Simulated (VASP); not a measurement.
# Cs3Sb (Fm-3m) in VASP: further runs

The runs below take Cs3Sb through single point, with PBEsol.

Everything below comes from runs of VASP 6.6.1. Logs are shortened: lines on timing, memory, paths and dates and some standing lists are left out, and cuts for length are marked.

**1. The cell of the first run**

The structure is cubic, space group Fm-3m (No. 225). The conventional cell has a = 8.506 Å, b = 8.506 Å, c = 8.506 Å, α = 90.00°, β = 90.00°, γ = 90.00°. Cs (site symmetry -43m) has 4 Sb at 3.68 Å and 4 Cs at 3.68 Å as nearest neighbours. Cs (site symmetry m-3m) is surrounded by 8 Cs at 3.68 Å. Sb (site symmetry m-3m) is surrounded by 8 Cs at 3.68 Å.

The cell comes from a database or a generator and needn't be the stable form of this composition.

**2. Single point, PBEsol (strain -0.080 along x and y, -0.080 along z, atoms carried along)**

File INCAR:

```
SYSTEM = Cs3Sb
PREC = Accurate ; ENCUT = 520
EDIFF = 1E-7 ; ISMEAR = 0
SIGMA = 0.05 ; LREAL = .FALSE.
LASPH = .TRUE. ; NELM = 100
ALGO = Normal ; ISIF = 2
LWAVE = .FALSE. ; LCHARG = .FALSE.
GGA = PS ; NBANDS = 24
```

File KPOINTS:

```
regular mesh
0
G
  6 6 6
  0 0 0
```

File POSCAR:

```
Cs3Sb
1.0
    0.0000000000      4.2529578909      4.2529578909
    4.2529578909      0.0000000000      4.2529578909
    4.2529578909      4.2529578909      0.0000000000
Cs Sb
3 1
Direct
    0.7500000000      0.7500000000      0.7500000000
    0.2500000000      0.2500000000      0.2500000000
    0.5000000000      0.5000000000      0.5000000000
    0.0000000000      0.0000000000      0.0000000000
```

Potentials or basis: VASP PAW PBE potentials, release 64 (Cs_sv, Sb).

Started as:

```sh
$ cat potpaw_PBE.64/Cs_sv/POTCAR potpaw_PBE.64/Sb/POTCAR > POTCAR
$ mpirun -np 1 vasp_std > vasp.out
```

OUTCAR:

```text
SYSTEM = Cs3Sb
   PREC = Accurate
   ENCUT = 520
   EDIFF = 1E-7
   ISMEAR = 0
   LREAL = .FALSE.
   LASPH = .TRUE.
   NELM = 100
   ISIF = 2
   GGA = PS

 ion  position               nearest neighbor table
   1  0.750  0.750  0.750-
   2  0.250  0.250  0.250-
   3  0.500  0.500  0.500-
   4  0.000  0.000  0.000-

  LATTYP: Found a face centered cubic cell.
 ALAT       =     8.5059157818

  Lattice vectors:

 A1 = (   0.0000000000,   4.2529578909,   4.2529578909)
 A2 = (   4.2529578909,   0.0000000000,   4.2529578909)
 A3 = (   4.2529578909,   4.2529578909,   0.0000000000)

Analysis of symmetry for initial positions (statically):
=====================================================================
 Subroutine PRICEL returns:
 Original cell was already a primitive cell.

 Routine SETGRP: Setting up the symmetry group for a
 face centered cubic supercell.

 Subroutine GETGRP returns: Found 48 space group operations
 (whereof 48 operations were pure point group operations)
 out of a pool of 48 trial point group operations.

The static configuration has the point symmetry O_h .

Analysis of symmetry for dynamics (positions and initial velocities):
=====================================================================
 Subroutine PRICEL returns:
 Original cell was already a primitive cell.

 Routine SETGRP: Setting up the symmetry group for a
 face centered cubic supercell.

 Subroutine GETGRP returns: Found 48 space group operations
 (whereof 48 operations were pure point group operations)
 out of a pool of 48 trial point group operations.

The dynamic configuration has the point symmetry O_h .

 Subroutine INISYM returns: Found 48 space group operations
 (whereof 48 operations are pure point group operations),
 and found     1 'primitive' translations

----------------------------------------------------------------------------------------

                                     Primitive cell

  volume of cell :     153.8520

  direct lattice vectors                    reciprocal lattice vectors
     0.000000000  4.252957891  4.252957891    -0.117565236  0.117565236  0.117565236
     4.252957891  0.000000000  4.252957891     0.117565236 -0.117565236  0.117565236
     4.252957891  4.252957891  0.000000000     0.117565236  0.117565236 -0.117565236
[... 76 lines left out ...]
   LASPH  =      T    aspherical Exc in radial PAW
   ENCUT  =  520.0 eV  38.22 Ry    6.18 a.u.  11.18 11.18 11.18*2*pi/ulx,y,z
   NELM   =    100;   NELMIN=  2; NELMDL= -5     # of ELM steps
   EDIFF  = 0.1E-06   stopping-criterion for ELM
   LREAL  =      F    real-space projection
   EDIFFG = 0.1E-05   stopping-criterion for IOM
   NSW    =      0    number of steps for IOM
   IBRION =     -1    ionic relax: 0-MD 1-quasi-New 2-CG
   NFREE  =      0    steps in history (QN), initial steepest desc. (CG)
   ISIF   =      2    stress and relaxation
   ISYM   =      2    0-nonsym 1-usesym 2-fastsym
   POTIM  = 0.5000    time-step for ionic-motion
   TEBEG  =    0.0;   TEEND  =   0.0 temperature during run
   PSTRESS=    0.0 pullay stress
   NELECT =      32.0000    total number of electrons
   NUPDOWN=      -1.0000    fix difference up-down
   EMIN   =  10.00;   EMAX   =-10.00  energy-range for DOS
   EFERMI =   0.00;   METHOD = LEGACY
   ISMEAR =     0;   SIGMA  =   0.05  broadening in eV -4-tet -1-fermi 0-gaus
   EFERMI_NEDOS =   21; number of points for ismear=-14 and -15
   IALGO  =     38    algorithm
   IMIX   =      4    mixing-type and parameters
     AMIX     =   0.40;   BMIX     =  1.00
     AMIX_MAG =   1.60;   BMIX_MAG =  1.00
  volume/ion in A,a.u.               =      38.46       259.56
  Fermi-wavevector in a.u.,A,eV,Ry     =   0.969967  1.832972 12.800858  0.940836
  Thomas-Fermi vector in A             =   2.100064
   LORBIT       =      0    0 simple, 1 ext, 2 COOP (PROOUT), +10 PAW based schemes
   GGA     = PS    functional components
   LHFCALC =     F    Hartree Fock is set to
   AEXX    =    0.0000 exact exchange contribution
   IVDW    =     0    specifies the selected vdW correction
   LEPSILON=     F    determine dielectric tensor
   LRPA    =     F    only Hartree local field effects (RPA)
 non-spin polarized calculation
 Gauss-broadening in eV      SIGMA  =   0.05
  energy-cutoff  :      520.00
  volume of cell :      153.85
 maximum number of plane-waves:      4184
 NGX is ok and might be reduce to    48
   NGX = 23   NGY = 23   NGZ = 23

 number of electron      31.9999997 magnetization

 Free energy of the ion-electron system (eV)
  ---------------------------------------------------
  ext. energy  EPLUGINS =         0.00000000
  ---------------------------------------------------
  free energy    TOTEN  =        -8.63920624 eV

  energy without entropy =       -8.63920624  energy(sigma->0) =       -8.63920624

 E-fermi :   4.0379     XC(G=0):  -9.0864

 val. band max:        3.7837427385   @ k =   0.5000   0.5000   0.0000
 cond. band min:       4.4586907680   @ k =   0.0000   0.0000   0.0000
 fundamental gap:      0.6749480295
 Fermi energy:         4.0378718267

 k-point     1 :       0.0000    0.0000    0.0000
  band No.  band energies     occupation
      1     -19.5570      2.00000
      2     -18.5804      2.00000
      3     -18.5322      2.00000
      4      -6.6301      2.00000
      5      -6.6301      2.00000
      6      -6.6301      2.00000
[... 421 lines left out ...]
     23       7.9537      0.00000
     24       8.2092      0.00000

------------------------ aborting loop because EDIFF is reached ----------------------------------------

  FORCE on cell =-STRESS in cart. coord.  units (eV):
  Direction    XX          YY          ZZ          XY          YZ          ZX
  --------------------------------------------------------------------------------------
  -------------------------------------------------------------------------------------
  Total        3.2824721      3.2824721      3.2824721      0.0000000      0.0000000      0.0000000
  in kB       34.1828588     34.1828588     34.1828588      0.0000000      0.0000000      0.0000000
  external PRESSURE =      34.1828588 kB  Pullay stress =       0.0000000 kB

 VOLUME and BASIS-vectors are now :
 -----------------------------------------------------------------------------
  energy-cutoff  :      520.00
  volume of cell :      153.85
      direct lattice vectors                 reciprocal lattice vectors
     0.000000000  4.252957891  4.252957891    -0.117565236  0.117565236  0.117565236
     4.252957891  0.000000000  4.252957891     0.117565236 -0.117565236  0.117565236
     4.252957891  4.252957891  0.000000000     0.117565236  0.117565236 -0.117565236

 POSITION                                       TOTAL-FORCE (eV/Angst)
 -----------------------------------------------------------------------------------
      6.37944      6.37944      6.37944        -0.000000     -0.000000     -0.000000
      2.12648      2.12648      2.12648         0.000000      0.000000      0.000000
      4.25296      4.25296      4.25296        -0.000000     -0.000000     -0.000000
      0.00000      0.00000      0.00000        -0.000000     -0.000000     -0.000000
 -----------------------------------------------------------------------------------
    total drift:                               -0.000000     -0.000000     -0.000000

  FREE ENERGIE OF THE ION-ELECTRON SYSTEM (eV)
  ---------------------------------------------------
  free  energy   TOTEN  =        -8.6392062390 eV

  energy  without entropy=       -8.6392062390  energy(sigma->0) =       -8.63920624
```

OSZICAR:

```text
N       E                     dE             d eps       ncg     rms          rms(c)
DAV:   1     0.215609496278E+03    0.21561E+03   -0.12488E+04   768   0.110E+03
DAV:   2     0.908956821910E+01   -0.20652E+03   -0.19779E+03  1080   0.196E+02
DAV:   3    -0.968931603970E+01   -0.18779E+02   -0.18702E+02  1016   0.669E+01
DAV:   4    -0.996096371890E+01   -0.27165E+00   -0.27155E+00   928   0.930E+00
DAV:   5    -0.996402607792E+01   -0.30624E-02   -0.30620E-02  1008   0.104E+00    0.348E+00
DAV:   6    -0.879064483483E+01    0.11734E+01   -0.17614E+00   904   0.525E+00    0.191E+00
DAV:   7    -0.864592841291E+01    0.14472E+00   -0.12054E+00   968   0.373E+00    0.911E-01
DAV:   8    -0.865052323223E+01   -0.45948E-02   -0.19830E-01   848   0.149E+00    0.426E-01
DAV:   9    -0.863906277158E+01    0.11460E-01   -0.41043E-02   888   0.841E-01    0.203E-01
DAV:  10    -0.863989910029E+01   -0.83633E-03   -0.75860E-03   984   0.270E-01    0.987E-02
DAV:  11    -0.863918566919E+01    0.71343E-03   -0.17510E-03   872   0.166E-01    0.170E-02
DAV:  12    -0.863921266918E+01   -0.27000E-04   -0.41850E-04   984   0.737E-02    0.212E-02
DAV:  13    -0.863921571880E+01   -0.30496E-05   -0.11220E-05   936   0.122E-02    0.128E-02
DAV:  14    -0.863920631867E+01    0.94001E-05   -0.21269E-05   944   0.171E-02    0.505E-03
DAV:  15    -0.863920623155E+01    0.87120E-07   -0.44864E-06   984   0.766E-03    0.969E-04
DAV:  16    -0.863920623904E+01   -0.74965E-08   -0.53077E-08   688   0.119E-03
   1 F= -.86392062E+01 E0= -.86392062E+01  d E =-.473281E-14
```

stdout:

```text
POSCAR found type information on POSCAR CsSb
 POSCAR found :  2 types and       4 ions
 scaLAPACK will be used
 -----------------------------------------------------------------------------
|                                                                             |
|                                                                             |
|     You enforced a specific xc type in the INCAR file but a different       |
|     I HOPE YOU KNOW WHAT YOU ARE DOING!                                     |
|                                                                             |
 -----------------------------------------------------------------------------

 LDA part: xc-table for (Slater+PW92), standard interpolation
 POSCAR, INCAR and KPOINTS ok, starting setup
 FFT: planning ... GRIDC
 FFT: planning ... GRID_SOFT
 FFT: planning ... GRID
 WAVECAR not read
 entering main loop
```

Wall time 55 s (1 thread of Intel Xeon Platinum 8488C (Sapphire Rapids), shared host); peak memory 0.32 GiB.

Results:

```yaml
Free_energy: -8.6392 eV
Pressure: 3.4 GPa
Band_gap_on_the_k_mesh: 0.68 eV, indirect (least direct gap 1.04 eV)
```

Levels at points of the mesh, in eV from the valence-band top:
```
           k point  band 13  band 14  band 15  band 16  band 17  band 18  band 19  band 20
(0.00, 0.00, 0.00)    -7.53    -0.66    -0.66    -0.66     0.68     0.68     1.65     3.85
(0.50, 0.00, 0.00)    -6.98    -0.79    -0.79    -0.77     2.49     2.76     2.76     3.45
(0.50, 0.50, 0.00)    -6.97    -0.96     0.00     0.00     1.04     1.68     2.31     2.71
```

Caveat: the PAW data sets were made with another functional, which shifts forces and pressure a little; spin-orbit coupling is left out, which moves the levels of the heavy elements. A k mesh can miss the band edges.

**3. Single point, PBEsol (strain +0.080 along x and y, +0.000 along z, atoms carried along)**

File INCAR:

```
SYSTEM = Cs3Sb
ALGO     = Fast           ! electronic algorithm
EDIFF    = 1E-7           ! SCF threshold, eV
ENCUT    = 520            ! plane-wave cutoff, eV
GGA      = PS             ! functional
ISIF     = 2              ! what is computed and relaxed
ISMEAR   = 0              ! smearing method
LASPH    = .True.         ! aspherical terms in the spheres
LCHARG   = .False.        ! write CHGCAR
LREAL    = .False.        ! projectors in reciprocal space
LWAVE    = .False.        ! write WAVECAR
NBANDS   = 24             ! bands
NELM     = 60             ! most SCF steps
PREC     = Accurate       ! precision mode
SIGMA    = 0.05           ! smearing width, eV
```

File KPOINTS:

```
k-points
0
Gamma
  6 6 6
  0 0 0
```

File POSCAR:

```
Cs3Sb
1.0
    0.0000000000      4.9926027415      4.6227803162
    4.9926027415      0.0000000000      4.6227803162
    4.9926027415      4.9926027415      0.0000000000
Cs Sb
3 1
Direct
    0.7500000000      0.7500000000      0.7500000000
    0.2500000000      0.2500000000      0.2500000000
    0.5000000000      0.5000000000      0.5000000000
    0.0000000000      0.0000000000      0.0000000000
```

Potentials or basis: VASP PAW PBE potentials, release 64 (Cs_sv, Sb).

Started as:

```sh
$ cat potpaw_PBE.64/Cs_sv/POTCAR potpaw_PBE.64/Sb/POTCAR > POTCAR
$ mpirun -np 1 vasp_std > vasp.out
```

OUTCAR:

```text
SYSTEM = Cs3Sb
   EDIFF = 1E-7
   ENCUT = 520
   GGA = PS
   ISIF = 2
   ISMEAR = 0
   LASPH = .True.
   LREAL = .False.
   NELM = 60
   PREC = Accurate

 ion  position               nearest neighbor table
   1  0.750  0.750  0.750-
   2  0.250  0.250  0.250-
   3  0.500  0.500  0.500-
   4  0.000  0.000  0.000-

[... 848 lines left out ...]
------------------------ aborting loop because EDIFF is reached ----------------------------------------

  FORCE on cell =-STRESS in cart. coord.  units (eV):
  Direction    XX          YY          ZZ          XY          YZ          ZX
  --------------------------------------------------------------------------------------
  -------------------------------------------------------------------------------------
  Total       -2.3029635     -2.3029635     -2.0553284      0.0000000     -0.0000000     -0.0000000
  in kB      -16.0107020    -16.0107020    -14.2890888      0.0000000     -0.0000000     -0.0000000
  external PRESSURE =     -15.4368309 kB  Pullay stress =       0.0000000 kB

 VOLUME and BASIS-vectors are now :
 -----------------------------------------------------------------------------
  energy-cutoff  :      520.00
  volume of cell :      230.46
      direct lattice vectors                 reciprocal lattice vectors
     0.000000000  4.992602741  4.622780316    -0.100148164  0.100148164  0.108160018
     4.992602741  0.000000000  4.622780316     0.100148164 -0.100148164  0.108160018
     4.992602741  4.992602741  0.000000000     0.100148164  0.100148164 -0.108160018

 POSITION                                       TOTAL-FORCE (eV/Angst)
 -----------------------------------------------------------------------------------
      7.48890      7.48890      6.93417        -0.000000     -0.000000     -0.000000
      2.49630      2.49630      2.31139         0.000000      0.000000      0.000000
      4.99260      4.99260      4.62278        -0.000000      0.000000     -0.000000
      0.00000      0.00000      0.00000        -0.000000      0.000000     -0.000000
 -----------------------------------------------------------------------------------
    total drift:                                0.000000      0.000000     -0.000000

  FREE ENERGIE OF THE ION-ELECTRON SYSTEM (eV)
  ---------------------------------------------------
  free  energy   TOTEN  =        -8.6439040049 eV

  energy  without entropy=       -8.6438594070  energy(sigma->0) =       -8.64388171
```

Wall time 4.6 min (1 thread of Intel Xeon Platinum 8488C (Sapphire Rapids), shared host); peak memory 0.47 GiB.

Results:

```
Free energy            : -8.6439 eV
Pressure               : -1.5 GPa
Band gap on the k mesh : 0.15 eV, indirect (least direct gap 0.39 eV)
```

Stress tensor (GPa, compression positive):
```
-1.60  0.00  0.00
 0.00 -1.60  0.00
 0.00  0.00 -1.43
```

Caveat: the PAW data sets were made with another functional, which shifts forces and pressure a little; spin-orbit coupling is left out, which moves the levels of the heavy elements. A k mesh can miss the band edges.

**4. Single point, PBEsol (strain +0.080 along x and y, -0.080 along z, atoms carried along)**

File INCAR:

```
PREC = Accurate ; ENCUT = 520
EDIFF = 1E-7 ; ISMEAR = 0
SIGMA = 0.05 ; LREAL = F
LASPH = T ; NELM = 60
ALGO = Fast ; ISIF = 2
LWAVE = F ; LCHARG = F
GGA = PS ; NBANDS = 24
```

File KPOINTS:

```
regular mesh
0
Gamma
  6 6 6
```

POSCAR, as its differences from that of step 3:

```diff
@@ -2,4 +2,4 @@
 1.0
-    0.0000000000      4.9926027415      4.6227803162
-    4.9926027415      0.0000000000      4.6227803162
+    0.0000000000      4.9926027415      4.2529578909
+    4.9926027415      0.0000000000      4.2529578909
     4.9926027415      4.9926027415      0.0000000000
```

Started as:

```sh
$ cat potpaw_PBE.64/Cs_sv/POTCAR potpaw_PBE.64/Sb/POTCAR > POTCAR
$ mpirun -np 1 vasp_std > vasp.out
```

It took 2.9 min on 1 thread of Intel Xeon Platinum 8488C (Sapphire Rapids), shared host; peak memory 0.43 GiB.

Results (log left out):

```
Free energy            : -8.7706 eV
Pressure               : -1.1 GPa
Band gap on the k mesh : 0.20 eV, indirect (least direct gap 0.48 eV)
```

Stress tensor (GPa, compression positive):
```
-1.33  0.00  0.00
 0.00 -1.33  0.00
 0.00  0.00 -0.68
```

Levels at points of the mesh, in eV from the valence-band top:
```
           k point  band 14  band 15  band 16  band 17  band 18  band 19
(0.00, 0.00, 0.00)    -0.49    -0.49    -0.28     0.20     0.88     1.54
(0.50, 0.00, 0.00)    -0.95    -0.51    -0.50     2.00     2.35     2.36
(0.50, 0.50, 0.00)    -0.71    -0.21    -0.21     0.94     1.57     2.64
(0.50, 0.00, 0.50)    -0.98    -0.16     0.00     1.02     1.08     2.15
```

Caveat: the PAW data sets were made with another functional, which shifts forces and pressure a little; spin-orbit coupling is left out, which moves the levels of the heavy elements.

**5. The runs side by side**

```tsv
cell	gap on the mesh (eV)	pressure (GPa)
strain -0.080 along x and y, -0.080 along z, atoms carried along	0.68	3.4
strain +0.080 along x and y, +0.000 along z, atoms carried along	0.15	-1.5
strain +0.080 along x and y, -0.080 along z, atoms carried along	0.20	-1.1
```

Alike in all rows: task single point; level PBEsol; potentials or basis VASP PAW PBE potentials, release 64 (Cs_sv, Sb); no spin polarisation; k mesh 6 × 6 × 6; cutoff (eV) 520; smearing gaussian 0.05 eV.

Caveats: the PAW data sets were made with another functional, which shifts forces and pressure a little; spin-orbit coupling is left out, which moves the levels of the heavy elements.

Total energies depend on the potentials used, so only differences within one code and one set of settings carry meaning.
